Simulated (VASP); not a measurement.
# Sn8O4F7 (a cell with a defect) in VASP: a series of runs, part 2 of 2

VASP 6.6.1. The steps go on from the part before.

## 4. Single point, PBE

Input file INCAR:

```
ALGO = Fast
EDIFF = 1E-7
ENCUT = 520
GGA = PE
ISIF = 2
ISMEAR = 0
LASPH = True
LCHARG = False
LREAL = Auto
LWAVE = False
NBANDS = 108
NELM = 80
PREC = Accurate
SIGMA = 0.1
```

Input file KPOINTS:

```
k-points
0
Gamma
  2 2 2
```

Input file POSCAR:

```
Sn8O4F7
1.0
    4.6540570000      4.0432620000      0.0000000000
    4.6540570000     -4.0432620000      0.0000000000
    1.3965980000      0.0000000000    -10.0648000000
O F Sn
4 7 8
Direct
    0.3906877542      0.3899079383      0.3402154042
    0.6136833934      0.6133457947      0.1469522494
    0.3988948705      0.3974410938      0.8661318655
    0.6163287457      0.6151888245      0.6605666282
    0.8804082958      0.5161093708      0.4021903068
    0.5196859628      0.1293051267      0.1055654360
    0.1306172991      0.5186176315      0.1057073166
    0.5155864235      0.8811741594      0.4031944996
    0.8646286826      0.4631592750      0.8877215643
    0.2996221392      0.3022930024      0.6284991257
    0.4637917294      0.8638229418      0.8875608060
    0.2974981086      0.7106105906      0.2487420515
    0.7115201197      0.2971339137      0.2486904857
    0.1898804265      0.1894597265      0.4623644782
    0.7783784909      0.7779800502     -0.0111237183
    0.2899696399      0.6884691682      0.7478358239
    0.6903043901      0.2892710165      0.7481495907
    0.2140183806      0.2126660072      1.0060815913
    0.8032989565      0.8021296036      0.5169783801
```

Launch:

```console
cat potpaw_PBE.64/O/POTCAR potpaw_PBE.64/F/POTCAR potpaw_PBE.64/Sn_d/POTCAR > POTCAR
mpirun -np 1 vasp_std > vasp.out
```

It took 6.8 min on 1 thread of Intel Xeon 6975P-C (Granite Rapids), shared host; peak memory 0.55 GiB.

Results (log left out):

| Item | Value |
| --- | --- |
| Free energy | -95.7645 eV |
| Pressure | 0.7 GPa |
| Largest force | 0.123 eV/Å |
| Band gap on the k mesh | none (metal or under the smearing width) |

Forces on the atoms (eV/Å):
```
O    0.006 -0.002 -0.022
O   -0.006 -0.001 -0.019
O    0.014  0.000  0.002
O    0.015 -0.001  0.028
F   -0.028  0.017  0.030
F    0.013  0.032 -0.010
F    0.010 -0.029 -0.003
F   -0.025 -0.013  0.025
F    0.001  0.018  0.007
F    0.055 -0.009 -0.062
F    0.004 -0.016  0.002
Sn   0.001 -0.069  0.008
Sn  -0.004  0.073  0.001
Sn  -0.100  0.008  0.035
Sn   0.064 -0.003  0.023
Sn  -0.022 -0.075  0.002
Sn  -0.029  0.085 -0.001
Sn  -0.084 -0.007 -0.005
Sn   0.116 -0.007 -0.041
```

Stress tensor (GPa, compression positive):
```
 0.34 -0.01  0.07
-0.01  0.62 -0.02
 0.07 -0.02  1.07
```

Levels at points of the mesh, in eV from the Fermi level:
```tsv
k point	band 90	band 91	band 92	band 93	band 94	band 95
(0.00, 0.00, 0.00)	-2.73	-2.72	-2.50	0.11	0.56	0.60
(0.50, 0.00, 0.00)	-3.00	-2.71	-2.47	-0.08	0.46	0.91
(0.00, 0.50, 0.00)	-3.00	-2.70	-2.48	-0.08	0.46	0.91
(0.50, 0.50, 0.00)	-3.24	-3.11	-3.02	-0.21	0.17	0.34
(0.00, 0.00, 0.50)	-2.73	-2.71	-2.63	0.47	0.58	0.71
(0.50, 0.00, 0.50)	-3.13	-2.77	-2.61	0.03	0.52	0.85
(0.00, 0.50, 0.50)	-3.12	-2.77	-2.60	0.04	0.52	0.84
(0.50, 0.50, 0.50)	-3.15	-3.13	-2.96	-0.02	0.31	0.37
```

Caveat: the k mesh is coarse (spacing up to 0.52 Å⁻¹), so the values aren't converged; an odd number of electrons without spin polarisation forces a metal; a magnetic or distorted state may lie lower.

## 5. Single point, PBE

Input file INCAR:

```
SYSTEM = Sn8O4F7
PREC = Accurate
ENCUT = 520
EDIFF = 1E-6
ISMEAR = 0
SIGMA = 0.1
LREAL = Auto
LASPH = .TRUE.
NELM = 60
ALGO = Fast
ISIF = 2
LWAVE = .FALSE.
LCHARG = .FALSE.
GGA = PE
NBANDS = 108
```

Input file KPOINTS:

```
Automatic mesh
0
G
  2 2 2
  0 0 0
```

Input file POSCAR:

```
Sn8O4F7
1.0
    4.6540570000      4.0432620000      0.0000000000
    4.6540570000     -4.0432620000      0.0000000000
    1.3965980000      0.0000000000    -10.0648000000
O F Sn
4 7 8
Direct
    0.3918794047      0.3796306313      0.3512781178
    0.6011660401      0.6016708306      0.1469246284
    0.4026898593      0.3851636638      0.8521119148
    0.6114825125      0.6118898569      0.6516529886
    0.8610508836      0.5365475494      0.4003215166
    0.5320533016      0.1281437850      0.1002623003
    0.1335773432      0.5034321782      0.1008002146
    0.4995736964      0.8566042327      0.3781164057
    0.8575628616      0.4655756493      0.8883572451
    0.1748779389      0.4565759837      0.6176999046
    0.4779712246      0.8629635896      0.8969294969
    0.2824025021      0.6918422070      0.2526830141
    0.7154265017      0.3078818014      0.2587615253
    0.2634844510      0.1667657619      0.5068330220
    0.7763833599      0.7754764190     -0.0017598959
    0.2885798432      0.6905421696      0.7466359987
    0.7105628122      0.2974661591      0.7426286662
    0.2321903082      0.2005280018      1.0009138781
    0.7645197693      0.8279215474      0.5100847508
```

Launch:

```console
cat potpaw_PBE.64/O/POTCAR potpaw_PBE.64/F/POTCAR potpaw_PBE.64/Sn_d/POTCAR > POTCAR
mpirun -np 1 vasp_std > vasp.out
```

Wall time 5.7 min (1 thread of Intel Xeon 6975P-C (Granite Rapids), shared host); peak memory 0.55 GiB.

It converged, with:

```yaml
Free_energy: -96.3446 eV
Pressure: 0.7 GPa
Largest_force: 0.279 eV/Å
Band_gap_on_the_k_mesh: none (metal or under the smearing width)
```

Forces on the atoms (eV/Å):
```
O    0.000  0.015 -0.023
O   -0.051  0.002 -0.004
O    0.004  0.017  0.004
O   -0.002 -0.007  0.055
F   -0.004 -0.017  0.006
F    0.041  0.058  0.002
F   -0.003 -0.002  0.000
F   -0.069  0.000  0.070
F    0.007  0.005 -0.007
F    0.010 -0.277  0.033
F   -0.002  0.000  0.003
Sn  -0.014 -0.095 -0.009
Sn   0.000  0.111 -0.031
Sn   0.015  0.152 -0.142
Sn   0.122  0.046 -0.036
Sn  -0.008 -0.062 -0.001
Sn  -0.032  0.115  0.079
Sn  -0.096  0.003  0.013
Sn   0.080 -0.064 -0.012
```

Stress tensor (GPa, compression positive):
```
 0.06  0.23 -0.18
 0.23  0.76 -0.18
-0.18 -0.18  1.36
```

Levels at points of the mesh, in eV from the Fermi level:
| k point | band 90 | band 91 | band 92 | band 93 | band 94 | band 95 |
| --- | --- | --- | --- | --- | --- | --- |
| (0.00, 0.00, 0.00) | -2.05 | -1.92 | -1.75 | -0.33 | 0.92 | 1.62 |
| (0.50, 0.00, 0.00) | -2.43 | -1.98 | -1.58 | 0.41 | 1.27 | 1.36 |
| (0.00, 0.50, 0.00) | -2.47 | -2.10 | -1.75 | -0.25 | 0.90 | 1.68 |
| (0.50, 0.50, 0.00) | -2.66 | -2.36 | -2.17 | 0.22 | 0.92 | 1.13 |
| (0.00, 0.00, 0.50) | -1.93 | -1.88 | -1.81 | -0.29 | 1.36 | 1.49 |
| (0.50, 0.00, 0.50) | -2.22 | -2.18 | -1.95 | 0.37 | 1.26 | 1.37 |
| (0.00, 0.50, 0.50) | -2.34 | -2.17 | -2.05 | -0.23 | 1.00 | 1.51 |
| (0.50, 0.50, 0.50) | -2.58 | -2.29 | -2.18 | 0.32 | 1.03 | 1.13 |

Caveat: the k mesh is coarse (spacing up to 0.52 Å⁻¹), so the values aren't converged; an odd number of electrons without spin polarisation forces a metal; a magnetic or distorted state may lie lower.

## 6. Single point, PBE

Input file INCAR:

```
SYSTEM = Sn8O4F7
PREC = Accurate ; ENCUT = 520
EDIFF = 1E-6 ; ISMEAR = 0
SIGMA = 0.1 ; LREAL = Auto
LASPH = .TRUE. ; NELM = 100
ALGO = Fast ; ISIF = 2
LWAVE = .FALSE. ; LCHARG = .FALSE.
GGA = PE ; NBANDS = 108
```

Input file KPOINTS:

```
regular mesh
0
G
  2 2 2
  0 0 0
```

Input file POSCAR:

```
Sn8O4F7
1.0
    4.6540570000      4.0432620000      0.0000000000
    4.6540570000     -4.0432620000      0.0000000000
    1.3965980000      0.0000000000    -10.0648000000
O F Sn
4 7 8
Direct
    0.3771517409      0.3817032639      0.3603052222
    0.5998818369      0.5946647621      0.1552028853
    0.3945113022      0.3830425921      0.8370245807
    0.6029994548      0.6177709438      0.6440371393
    0.8537395789      0.4902385246      0.4096921946
    0.4986494834      0.1348595534      0.1076564860
    0.1471110827      0.5005131131      0.1006238574
    0.4831357121      0.8687604873      0.3964734520
    0.8859205950      0.4666883019      0.9076771521
    0.1341682062      0.5707288347      0.5955256935
    0.5331650878      0.8589582222      0.8859849177
    0.2900933745      0.6988756894      0.2581813846
    0.6835097934      0.2749008534      0.2511848224
    0.2367415402      0.2388487496      0.5393231858
    0.8039695182      0.7579282278      0.0117699308
    0.3069065490      0.7160771642      0.7626399928
    0.6603471558      0.2743647485      0.6914126461
    0.2073779906      0.2145766337      0.9883030959
    0.7866855899      0.7916570709      0.4974289603
```

Potentials or basis: VASP PAW PBE potentials, release 64 (O, F, Sn_d).

Launch:

```console
cat potpaw_PBE.64/O/POTCAR potpaw_PBE.64/F/POTCAR potpaw_PBE.64/Sn_d/POTCAR > POTCAR
mpirun -np 1 vasp_std > vasp.out
```

Wall time 6.2 min (1 thread of Intel Xeon 6975P-C (Granite Rapids), shared host); peak memory 0.55 GiB.

The run converged. Its results:

| Quantity | Value |
| --- | --- |
| Free energy | -96.5445 eV |
| Pressure | 0.8 GPa |
| Largest force | 0.134 eV/Å |
| Band gap on the k mesh | none (metal or under the smearing width) |

Forces in eV/Å, atoms in the order of the input:
```
O    0.002 -0.011  0.007
O   -0.002 -0.011  0.005
O    0.005 -0.001 -0.006
O   -0.005 -0.013  0.002
F   -0.046  0.057  0.032
F   -0.002  0.016  0.002
F    0.024 -0.030 -0.019
F   -0.027 -0.028  0.014
F   -0.037  0.030  0.034
F    0.022 -0.036 -0.002
F   -0.003 -0.020  0.005
Sn   0.012 -0.087  0.002
Sn   0.007  0.084 -0.019
Sn  -0.073  0.054 -0.042
Sn   0.096 -0.004 -0.005
Sn   0.010 -0.077 -0.007
Sn  -0.020  0.076  0.028
Sn  -0.089  0.036  0.005
Sn   0.124 -0.036 -0.036
```

Stress tensor (GPa, compression positive):
```
 0.72 -0.19 -0.63
-0.19  0.54 -0.63
-0.63 -0.63  1.02
```

Levels at points of the mesh, in eV from the Fermi level:
```
           k point  band 90  band 91  band 92  band 93  band 94  band 95
(0.00, 0.00, 0.00)    -1.51    -1.42    -1.39    -0.43     1.62     1.83
(0.50, 0.00, 0.00)    -2.12    -1.49    -1.30     0.54     1.68     1.93
(0.00, 0.50, 0.00)    -2.07    -1.61    -1.11    -0.50     1.19     1.58
(0.50, 0.50, 0.00)    -2.16    -2.01    -1.74     0.42     1.26     1.43
(0.00, 0.00, 0.50)    -1.53    -1.40    -1.37    -0.42     1.62     1.94
(0.50, 0.00, 0.50)    -2.01    -1.58    -1.47     0.50     1.70     1.89
(0.00, 0.50, 0.50)    -1.84    -1.68    -1.51    -0.46     1.24     1.56
(0.50, 0.50, 0.50)    -2.04    -1.94    -1.75     0.45     1.41     1.43
```

Caveat: the k mesh is coarse (spacing up to 0.52 Å⁻¹), so the values aren't converged; an odd number of electrons without spin polarisation forces a metal; a magnetic or distorted state may lie lower.
